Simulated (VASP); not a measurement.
# Cs2AgSbBr6 (Fm-3m) in VASP: further runs

The runs below take Cs2AgSbBr6 through single point, with r2SCAN.

All numbers are computed with VASP 6.6.1; they aren't measurements. Logs are shortened: lines on timing, memory, paths and dates and some standing lists are left out, and cuts for length are marked.

## 1. The cell of the first run

The structure is cubic, space group Fm-3m (No. 225). Conventional cell: a = 10.773 Å, b = 10.773 Å, c = 10.773 Å, α = 90.00°, β = 90.00°, γ = 90.00°. Within 5.0 Å of Cs (site symmetry -43m) lie 12 Br at 3.81 Å and 4 Ag at 4.66 Å and 4 Sb at 4.66 Å. Within 3.5 Å of Ag (site symmetry m-3m) lie 6 Br at 2.67 Å. Within 3.6 Å of Sb (site symmetry m-3m) lie 6 Br at 2.72 Å. Br (site symmetry 4mm) has 1 Ag at 2.67 Å and 1 Sb at 2.72 Å within 3.5 Å.

## 2. Single point, r2SCAN (31.26 Å³/atom)

File POSCAR:

```
Cs2AgSbBr6
1.0
    0.0000000000      5.3865364755      5.3865364755
    5.3865364755      0.0000000000      5.3865364755
    5.3865364755      5.3865364755      0.0000000000
Cs Ag Sb Br
2 1 1 6
Direct
    0.7500000000      0.7500000000      0.7500000000
    0.2500000000      0.2500000000      0.2500000000
    0.5000000000      0.5000000000      0.5000000000
    0.0000000000      0.0000000000      0.0000000000
    0.7476952734      0.2523047266      0.2523047266
    0.2523047266      0.2523047266      0.7476952734
    0.2523047266      0.7476952734      0.7476952734
    0.2523047266      0.7476952734      0.2523047266
    0.7476952734      0.2523047266      0.7476952734
    0.7476952734      0.7476952734      0.2523047266
```

File INCAR.step1:

```
  PREC = Accurate
  ENCUT = 520
  ISMEAR = 0
  SIGMA = 0.02
  LREAL = False
  LASPH = True
  NELM = 60
  NBANDS = 49
  GGA = PE
  ALGO = Normal
  EDIFF = 1E-4
  LWAVE = True
  LCHARG = False
```

File INCAR.step2:

```
  PREC = Accurate
  ENCUT = 520
  EDIFF = 1E-7
  ISMEAR = 0
  SIGMA = 0.02
  LREAL = False
  LASPH = True
  NELM = 60
  ALGO = Normal
  ISIF = 2
  LWAVE = False
  LCHARG = False
  METAGGA = R2SCAN
  LMIXTAU = True
  NBANDS = 49
  ISTART = 1
```

File KPOINTS:

```
Automatic mesh
0
Gamma
  4 4 4
```

Potentials or basis: VASP PAW PBE potentials, release 64 (Cs_sv, Ag, Sb, Br).

The run is started by

```console
cat potpaw_PBE.64/Cs_sv/POTCAR potpaw_PBE.64/Ag/POTCAR potpaw_PBE.64/Sb/POTCAR potpaw_PBE.64/Br/POTCAR > POTCAR
cp INCAR.step1 INCAR
mpirun -np 1 vasp_std > vasp.out
cp INCAR.step2 INCAR
mpirun -np 1 vasp_std > vasp.out
```

OUTCAR:

```text
PREC = Accurate
   ENCUT = 520
   EDIFF = 1E-7
   ISMEAR = 0
   LREAL = False
   LASPH = True
   NELM = 60
   ISIF = 2
   METAGGA = R2SCAN
   ISTART = 1

 ion  position               nearest neighbor table
   1  0.750  0.750  0.750-
   2  0.250  0.250  0.250-
   3  0.500  0.500  0.500-   5 2.67   6 2.67   7 2.67   8 2.67   9 2.67  10 2.67
   4  0.000  0.000  0.000-   5 2.72   6 2.72   7 2.72   8 2.72   9 2.72  10 2.72
   5  0.748  0.252  0.252-   3 2.67   4 2.72
   6  0.252  0.252  0.748-   3 2.67   4 2.72
   7  0.252  0.748  0.748-   3 2.67   4 2.72
   8  0.252  0.748  0.252-   3 2.67   4 2.72
   9  0.748  0.252  0.748-   3 2.67   4 2.72
  10  0.748  0.748  0.252-   3 2.67   4 2.72

  LATTYP: Found a face centered cubic cell.
 ALAT       =    10.7730729510

  Lattice vectors:

 A1 = (   0.0000000000,   5.3865364755,   5.3865364755)
 A2 = (   5.3865364755,   0.0000000000,   5.3865364755)
 A3 = (   5.3865364755,   5.3865364755,   0.0000000000)

Analysis of symmetry for initial positions (statically):
=====================================================================
 Subroutine PRICEL returns:
 Original cell was already a primitive cell.

 Routine SETGRP: Setting up the symmetry group for a
 face centered cubic supercell.

 Subroutine GETGRP returns: Found 48 space group operations
 (whereof 48 operations were pure point group operations)
 out of a pool of 48 trial point group operations.

The static configuration has the point symmetry O_h .

Analysis of symmetry for dynamics (positions and initial velocities):
=====================================================================
 Subroutine PRICEL returns:
 Original cell was already a primitive cell.

 Routine SETGRP: Setting up the symmetry group for a
 face centered cubic supercell.

 Subroutine GETGRP returns: Found 48 space group operations
 (whereof 48 operations were pure point group operations)
 out of a pool of 48 trial point group operations.

The dynamic configuration has the point symmetry O_h .

 Subroutine INISYM returns: Found 48 space group operations
 (whereof 48 operations are pure point group operations),
 and found     1 'primitive' translations

----------------------------------------------------------------------------------------

                                     Primitive cell

  volume of cell :     312.5783

  direct lattice vectors                    reciprocal lattice vectors
     0.000000000  5.386536475  5.386536475    -0.092824026  0.092824026  0.092824026
     5.386536475  0.000000000  5.386536475     0.092824026 -0.092824026  0.092824026
     5.386536475  5.386536475  0.000000000     0.092824026  0.092824026 -0.092824026

  length of vectors
     7.617712938  7.617712938  7.617712938     0.160775929  0.160775929  0.160775929

  position of ions in fractional coordinates (direct lattice)
     0.750000000  0.750000000  0.750000000
     0.250000000  0.250000000  0.250000000
     0.500000000  0.500000000  0.500000000
     0.000000000  0.000000000  0.000000000
     0.747695273  0.252304727  0.252304727
     0.252304727  0.252304727  0.747695273
     0.252304727  0.747695273  0.747695273
     0.252304727  0.747695273  0.252304727
     0.747695273  0.252304727  0.747695273
     0.747695273  0.747695273  0.252304727

  ion indices of the primitive-cell ions
   primitive index   ion index
                 1           1
                 2           2
                 3           3
                 4           4
                 5           5
                 6           6
                 7           7
                 8           8
                 9           9
                10          10

----------------------------------------------------------------------------------------

 KPOINTS: Automatic mesh

Automatic generation of k-mesh.
 Grid dimensions read from file:
 generate k-points for:    4    4    4

 Generating k-lattice:

  Cartesian coordinates                     Fractional coordinates (reciprocal lattice)
    -0.023206006  0.023206006  0.023206006     0.250000000  0.000000000  0.000000000
     0.023206006 -0.023206006  0.023206006     0.000000000  0.250000000  0.000000000
     0.023206006  0.023206006 -0.023206006     0.000000000  0.000000000  0.250000000

  Length of vectors
     0.040193982  0.040193982  0.040193982

  Shift w.r.t. Gamma in fractional coordinates (k-lattice)
     0.000000000  0.000000000  0.000000000

 Subroutine IBZKPT returns following result:
 ===========================================

 Found      8 irreducible k-points:

 Following reciprocal coordinates:
            Coordinates               Weight
  0.000000  0.000000  0.000000      1.000000
  0.250000  0.000000  0.000000      8.000000
  0.500000  0.000000  0.000000      4.000000
  0.250000  0.250000  0.000000      6.000000
  0.500000  0.250000  0.000000     24.000000
 -0.250000  0.250000  0.000000     12.000000
  0.500000  0.500000  0.000000      3.000000
 -0.250000  0.500000  0.250000      6.000000
   k-points           NKPTS =      8   k-points in BZ     NKDIM =      8   number of bands    NBANDS=     49
   number of dos      NEDOS =    301   number of ions     NIONS =     10
   total plane-waves  NPLWV = 216000
   dimension x,y,z NGX =    60 NGY =   60 NGZ =   60
   dimension x,y,z NGXF=   120 NGYF=  120 NGZF=  120
   ions per type =               2   1   1   6
   NGX,Y,Z   is equivalent  to a cutoff of  13.09, 13.09, 13.09 a.u.
   NGXF,Y,Z  is equivalent  to a cutoff of  26.19, 26.19, 26.19 a.u.
 SYSTEM =  unknown system
   PREC   = accura    normal or accurate (medium, high low for compatibility)
   ISTART =      1    job   : 0-new  1-cont  2-samecut
   ICHARG =      0    charge: 1-file 2-atom 10-const
   ISPIN  =      1    spin polarized calculation?
   LNONCOLLINEAR =      F non collinear calculations
   LSORBIT =      F    spin-orbit coupling
   LASPH  =      T    aspherical Exc in radial PAW
   ENCUT  =  520.0 eV  38.22 Ry    6.18 a.u.  14.16 14.16 14.16*2*pi/ulx,y,z
   NELM   =     60;   NELMIN=  2; NELMDL=  0     # of ELM steps
   EDIFF  = 0.1E-06   stopping-criterion for ELM
   LREAL  =      F    real-space projection
   EDIFFG = 0.1E-05   stopping-criterion for IOM
   NSW    =      0    number of steps for IOM
   IBRION =     -1    ionic relax: 0-MD 1-quasi-New 2-CG
   NFREE  =      0    steps in history (QN), initial steepest desc. (CG)
   ISIF   =      2    stress and relaxation
   ISYM   =      2    0-nonsym 1-usesym 2-fastsym
   POTIM  = 0.5000    time-step for ionic-motion
   TEBEG  =    0.0;   TEEND  =   0.0 temperature during run
   PSTRESS=    0.0 pullay stress
   NELECT =      76.0000    total number of electrons
   NUPDOWN=      -1.0000    fix difference up-down
   EMIN   =  10.00;   EMAX   =-10.00  energy-range for DOS
   EFERMI =   0.00;   METHOD = LEGACY
   ISMEAR =     0;   SIGMA  =   0.02  broadening in eV -4-tet -1-fermi 0-gaus
   EFERMI_NEDOS =   21; number of points for ismear=-14 and -15
   IALGO  =     38    algorithm
   IMIX   =      4    mixing-type and parameters
     AMIX     =   0.40;   BMIX     =  1.00
     AMIX_MAG =   1.60;   BMIX_MAG =  1.00
  volume/ion in A,a.u.               =      31.26       210.94
  Fermi-wavevector in a.u.,A,eV,Ry     =   1.021786  1.930895 14.205104  1.044046
  Thomas-Fermi vector in A             =   2.155429
   LORBIT       =      0    0 simple, 1 ext, 2 COOP (PROOUT), +10 PAW based schemes
   METAGGA = R2SCAN    functional components
   LHFCALC =     F    Hartree Fock is set to
   AEXX    =    0.0000 exact exchange contribution
   IVDW    =     0    specifies the selected vdW correction
   LEPSILON=     F    determine dielectric tensor
   LRPA    =     F    only Hartree local field effects (RPA)
 non-spin polarized calculation
 Gauss-broadening in eV      SIGMA  =   0.02
  energy-cutoff  :      520.00
  volume of cell :      312.58
 maximum number of plane-waves:      8438
 NGX is ok and might be reduce to    60
   NGX = 29   NGY = 29   NGZ = 29

 number of electron      76.0000000 magnetization

 Free energy of the ion-electron system (eV)
  ---------------------------------------------------
  ext. energy  EPLUGINS =         0.00000000
  ---------------------------------------------------
  free energy    TOTEN  =      -188.60376494 eV

  energy without entropy =     -188.60376494  energy(sigma->0) =     -188.60376494

 E-fermi :   2.9585     XC(G=0):  -9.1136

 val. band max:        2.8307623578   @ k =   0.5000   0.5000   0.0000
 cond. band min:       3.6226008298   @ k =   0.5000   0.0000   0.0000
 fundamental gap:      0.7918384720
 Fermi energy:         2.9585027800

 k-point     1 :       0.0000    0.0000    0.0000
  band No.  band energies     occupation
      1     -19.3056      2.00000
      2     -19.2903      2.00000
      3     -13.7877      2.00000
      4     -13.0819      2.00000
      5     -13.0819      2.00000
      6     -13.0819      2.00000
[... 41 lines left out ...]
     48       7.9004      0.00000
     49       8.1925      0.00000

 k-point     2 :       0.2500    0.0000    0.0000
  band No.  band energies     occupation
      1     -19.3028      2.00000
      2     -19.2920      2.00000
      3     -13.7220      2.00000
      4     -13.1897      2.00000
      5     -13.0587      2.00000
      6     -13.0587      2.00000
[... 41 lines left out ...]
     48       8.1365      0.00000
     49       8.4357      0.00000

 k-point     3 :       0.5000    0.0000    0.0000
  band No.  band energies     occupation
      1     -19.2968      2.00000
      2     -19.2968      2.00000
      3     -13.6144      2.00000
      4     -13.3384      2.00000
      5     -13.0253      2.00000
      6     -13.0253      2.00000
[... 249 lines left out ...]
     48       8.7616      0.00000
     49       9.2534      0.00000

 k-point     8 :      -0.2500    0.5000    0.2500
  band No.  band energies     occupation
      1     -19.2964      2.00000
      2     -19.2964      2.00000
      3     -13.5875      2.00000
      4     -13.2608      2.00000
      5     -13.0925      2.00000
      6     -13.0925      2.00000
[... 41 lines left out ...]
     48       8.7334      0.00000
     49       8.9567      0.00000

------------------------ aborting loop because EDIFF is reached ----------------------------------------

  FORCE on cell =-STRESS in cart. coord.  units (eV):
  Direction    XX          YY          ZZ          XY          YZ          ZX
  --------------------------------------------------------------------------------------
  -------------------------------------------------------------------------------------
  Total        8.8438390      8.8438390      8.8438390     -0.0000000     -0.0000000      0.0000000
  in kB       45.3307180     45.3307180     45.3307180     -0.0000000     -0.0000000      0.0000000
  external PRESSURE =      45.3307180 kB  Pullay stress =       0.0000000 kB

 VOLUME and BASIS-vectors are now :
 -----------------------------------------------------------------------------
  energy-cutoff  :      520.00
  volume of cell :      312.58
      direct lattice vectors                 reciprocal lattice vectors
     0.000000000  5.386536475  5.386536475    -0.092824026  0.092824026  0.092824026
     5.386536475  0.000000000  5.386536475     0.092824026 -0.092824026  0.092824026
     5.386536475  5.386536475  0.000000000     0.092824026  0.092824026 -0.092824026

 POSITION                                       TOTAL-FORCE (eV/Angst)
 -----------------------------------------------------------------------------------
      8.07980      8.07980      8.07980         0.000000     -0.000000     -0.000000
      2.69327      2.69327      2.69327         0.000000      0.000000     -0.000000
      5.38654      5.38654      5.38654         0.000000      0.000000     -0.000000
      0.00000      0.00000      0.00000         0.000000      0.000000     -0.000000
      2.71810      5.38654      5.38654        -0.012595      0.000000     -0.000000
      5.38654      5.38654      2.71810         0.000000      0.000000     -0.012595
      8.05498      5.38654      5.38654         0.012595      0.000000     -0.000000
      5.38654      2.71810      5.38654         0.000000     -0.012595     -0.000000
      5.38654      8.05498      5.38654         0.000000      0.012595     -0.000000
      5.38654      5.38654      8.05498         0.000000      0.000000      0.012595
 -----------------------------------------------------------------------------------
    total drift:                               -0.000000     -0.000000      0.000000

  FREE ENERGIE OF THE ION-ELECTRON SYSTEM (eV)
  ---------------------------------------------------
  free  energy   TOTEN  =      -188.6037649410 eV

  energy  without entropy=     -188.6037649410  energy(sigma->0) =     -188.60376494
```

Run time: 6.5 min. Hardware: 1 thread of Intel Xeon 6975P-C (Granite Rapids), shared host; peak memory 0.61 GiB.

Results:

| Item | Value |
| --- | --- |
| Free energy | -188.6038 eV |
| Pressure | 4.5 GPa |
| Largest force | 0.013 eV/Å |
| Band gap on the k mesh | 0.79 eV (least direct gap 2.23 eV) |

Forces on the atoms (eV/Å):
```
Cs   0.000  0.000  0.000
Cs   0.000  0.000  0.000
Ag   0.000  0.000  0.000
Sb   0.000  0.000  0.000
Br  -0.013  0.000  0.000
Br   0.000  0.000 -0.013
Br   0.013  0.000  0.000
Br   0.000 -0.013  0.000
Br   0.000  0.013  0.000
Br   0.000  0.000  0.013
```

Caveat: the cell stands under pressure; semilocal functionals underestimate gaps, and a narrow one can read as zero; the PAW data sets were made with another functional, which shifts forces and pressure a little; spin-orbit coupling is left out, which moves the levels of the heavy elements. A k mesh can miss the band edges.

## 3. Single point, r2SCAN (32.32 Å³/atom)

This run uses another cell than the first one, of 32.32 Å³/atom.

File POSCAR:

```
Cs2AgSbBr6
1.0
    0.0000000000      5.4470644235      5.4470644235
    5.4470644235      0.0000000000      5.4470644235
    5.4470644235      5.4470644235      0.0000000000
Cs Ag Sb Br
2 1 1 6
Direct
    0.7500000000      0.7500000000      0.7500000000
    0.2500000000      0.2500000000      0.2500000000
    0.5000000000      0.5000000000      0.5000000000
    0.0000000000      0.0000000000      0.0000000000
    0.7482694488      0.2517305512      0.2517305512
    0.2517305512      0.2517305512      0.7482694488
    0.2517305512      0.7482694488      0.7482694488
    0.2517305512      0.7482694488      0.2517305512
    0.7482694488      0.2517305512      0.7482694488
    0.7482694488      0.7482694488      0.2517305512
```

File INCAR.step1:

```
SYSTEM = Cs2AgSbBr6
PREC = Accurate
ENCUT = 520
ISMEAR = 0
SIGMA = 0.02
LREAL = .FALSE.
LASPH = .TRUE.
NELM = 60
NBANDS = 49
GGA = PE
ALGO = Normal
EDIFF = 1E-4
LWAVE = .TRUE.
LCHARG = .FALSE.
```

File INCAR.step2:

```
SYSTEM = Cs2AgSbBr6
PREC = Accurate
ENCUT = 520
EDIFF = 1E-7
ISMEAR = 0
SIGMA = 0.02
LREAL = .FALSE.
LASPH = .TRUE.
NELM = 60
ALGO = Normal
ISIF = 2
LWAVE = .FALSE.
LCHARG = .TRUE.
METAGGA = R2SCAN
LMIXTAU = .TRUE.
LELF = .TRUE.
LVHAR = .TRUE.
NBANDS = 49
ISTART = 1
```

File KPOINTS:

```
Automatic mesh
0
G
  4 4 4
  0 0 0
```

Potentials or basis: VASP PAW PBE potentials, release 64 (Cs_sv, Ag, Sb, Br).

The run is started by

```console
cat potpaw_PBE.64/Cs_sv/POTCAR potpaw_PBE.64/Ag/POTCAR potpaw_PBE.64/Sb/POTCAR potpaw_PBE.64/Br/POTCAR > POTCAR
cp INCAR.step1 INCAR
mpirun -np 1 vasp_std > vasp.out
cp INCAR.step2 INCAR
mpirun -np 1 vasp_std > vasp.out
```

It took 7 min on 1 thread of Intel Xeon 6975P-C (Granite Rapids), shared host; peak memory 0.62 GiB.

It converged, with:

* Free energy: -188.8556 eV
* Pressure: 3.0 GPa
* Largest force: 0.012 eV/Å
* Band gap on the k mesh: 0.88 eV (least direct gap 2.25 eV)

Forces in eV/Å, atoms in the order of the input:
```
Cs   0.000  0.000  0.000
Cs   0.000  0.000  0.000
Ag   0.000  0.000  0.000
Sb   0.000  0.000  0.000
Br  -0.012  0.000  0.000
Br   0.000  0.000 -0.012
Br   0.012  0.000  0.000
Br   0.000 -0.012  0.000
Br   0.000  0.012  0.000
Br   0.000  0.000  0.012
```

Levels at points of the mesh, in eV from the valence-band top:
| k point | band 34 | band 35 | band 36 | band 37 | band 38 | band 39 | band 40 | band 41 | band 42 | band 43 |
| --- | --- | --- | --- | --- | --- | --- | --- | --- | --- | --- |
| (0.00, 0.00, 0.00) | -2.04 | -2.04 | -2.04 | -1.31 | -1.31 | 1.90 | 1.90 | 1.90 | 3.75 | 4.10 |
| (0.50, 0.00, 0.00) | -2.41 | -2.41 | -2.00 | -2.00 | -1.56 | 0.88 | 3.47 | 3.47 | 5.02 | 5.10 |
| (0.50, 0.50, 0.00) | -2.39 | -2.39 | -2.07 | -1.32 | 0.00 | 2.41 | 2.41 | 2.78 | 4.69 | 5.31 |

Caveat: the cell stands under pressure; the PAW data sets were made with another functional, which shifts forces and pressure a little; spin-orbit coupling is left out, which moves the levels of the heavy elements. A k mesh can miss the band edges.

## 4. Single point, r2SCAN (33.39 Å³/atom)

This run uses another cell than the first one, of 33.39 Å³/atom.

File POSCAR:

```
Cs2AgSbBr6
1.0
    0.0000000000      5.5062762844      5.5062762844
    5.5062762844      0.0000000000      5.5062762844
    5.5062762844      5.5062762844      0.0000000000
Cs Ag Sb Br
2 1 1 6
Direct
    0.7500000000      0.7500000000      0.7500000000
    0.2500000000      0.2500000000      0.2500000000
    0.5000000000      0.5000000000      0.5000000000
    0.0000000000      0.0000000000      0.0000000000
    0.7489285770      0.2510714230      0.2510714230
    0.2510714230      0.2510714230      0.7489285770
    0.2510714230      0.7489285770      0.7489285770
    0.2510714230      0.7489285770      0.2510714230
    0.7489285770      0.2510714230      0.7489285770
    0.7489285770      0.7489285770      0.2510714230
```

File INCAR.step1:

```
SYSTEM = Cs2AgSbBr6
  ALGO = Normal
  EDIFF = 1E-4
  ENCUT = 520
  GGA = PE
  ISMEAR = 0
  LASPH = .TRUE.
  LCHARG = .FALSE.
  LREAL = .FALSE.
  LWAVE = .TRUE.
  NBANDS = 49
  NELM = 80
  PREC = Accurate
  SIGMA = 0.02
```

File INCAR.step2:

```
SYSTEM = Cs2AgSbBr6
  ALGO = Normal
  EDIFF = 1E-6
  ENCUT = 520
  ISIF = 2
  ISMEAR = 0
  ISTART = 1
  LASPH = .TRUE.
  LCHARG = .TRUE.
  LELF = .TRUE.
  LMIXTAU = .TRUE.
  LREAL = .FALSE.
  LVHAR = .TRUE.
  LWAVE = .FALSE.
  METAGGA = R2SCAN
  NBANDS = 49
  NELM = 80
  PREC = Accurate
  SIGMA = 0.02
```

File KPOINTS:

```
k-points
0
G
  4 4 4
  0 0 0
```

The run is started by

```console
cat potpaw_PBE.64/Cs_sv/POTCAR potpaw_PBE.64/Ag/POTCAR potpaw_PBE.64/Sb/POTCAR potpaw_PBE.64/Br/POTCAR > POTCAR
cp INCAR.step1 INCAR
mpirun -np 1 vasp_std > vasp.out
cp INCAR.step2 INCAR
mpirun -np 1 vasp_std > vasp.out
```

Run time: 6.2 min. Hardware: 1 thread of Intel Xeon 6975P-C (Granite Rapids), shared host; peak memory 0.63 GiB.

Results (log left out):

| Quantity | Value |
| --- | --- |
| Free energy | -189.0169 eV |
| Pressure | 1.8 GPa |
| Largest force | 0.012 eV/Å |
| Band gap on the k mesh | 0.96 eV (least direct gap 2.27 eV) |

Forces on the atoms (eV/Å):
```
Cs   0.000  0.000  0.000
Cs   0.000  0.000  0.000
Ag   0.000  0.000  0.000
Sb   0.000  0.000  0.000
Br  -0.012  0.000  0.000
Br   0.000  0.000 -0.012
Br   0.012  0.000  0.000
Br   0.000 -0.012  0.000
Br   0.000  0.012  0.000
Br   0.000  0.000  0.012
```

Levels at points of the mesh, in eV from the valence-band top:
```
           k point  band 36  band 37  band 38  band 39  band 40  band 41
(0.00, 0.00, 0.00)    -1.88    -1.24    -1.24     1.98     1.98     1.98
(0.50, 0.00, 0.00)    -1.87    -1.87    -1.46     0.96     3.45     3.45
(0.50, 0.50, 0.00)    -1.90    -1.24     0.00     2.47     2.47     2.81
```

Caveat: the PAW data sets were made with another functional, which shifts forces and pressure a little; spin-orbit coupling is left out, which moves the levels of the heavy elements. A k mesh can miss the band edges.

(Continued in part 2 of 2.)
